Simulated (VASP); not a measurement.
Mg3Ti, 4 atoms in the cell. It takes space group Pmm2 (No. 25, orthorhombic). The conventional cell has a = 3.067 Å, b = 5.050 Å, c = 5.475 Å, α = 90.00°, β = 90.00°, γ = 90.00°. Around Ti (site symmetry mm2) lie 2 Ti at 3.07 Å and 10 Mg at 3.07 to 3.15 Å. Mg (site symmetry mm2) is surrounded by 10 Mg at 3.03 to 3.25 Å and 2 Ti at 3.08 Å. Mg (site symmetry mm2) has 8 Mg at 3.03 to 3.25 Å and 4 Ti at 3.07 Å as nearest neighbours. Mg (site symmetry mm2) has 8 Mg at 3.07 to 3.14 Å and 4 Ti at 3.12 to 3.15 Å as nearest neighbours. The cell comes from a database or a generator and needn't be the stable form of this composition.

* Program: VASP 6.6.1
* Task: single point
* Functional: RPBE
* Potentials or basis: VASP PAW PBE potentials, release 64 (Ti_sv, Mg)
* Cutoff: 520 eV
* k mesh: 9 × 5 × 5
* Occupations: gaussian, width 0.02 eV
* Spin: no spin polarisation
* Further INCAR settings: ALGO = Fast; EDIFF = 1.00e-06

Potentials or basis: VASP PAW PBE potentials, release 64 (Ti_sv, Mg).

Launch:

```bash
$ python run.py
```

Hardware: 1 thread of Intel(R) Xeon(R) 6975P-C (Granite Rapids), on a shared host.

Problem. How long does it take, and how much memory?

Solution. It took 53 s on 1 thread of Intel(R) Xeon(R) 6975P-C (Granite Rapids), with other jobs on the host, peak memory 0.22 GiB. Counts: scf iterations 34, k points 45.
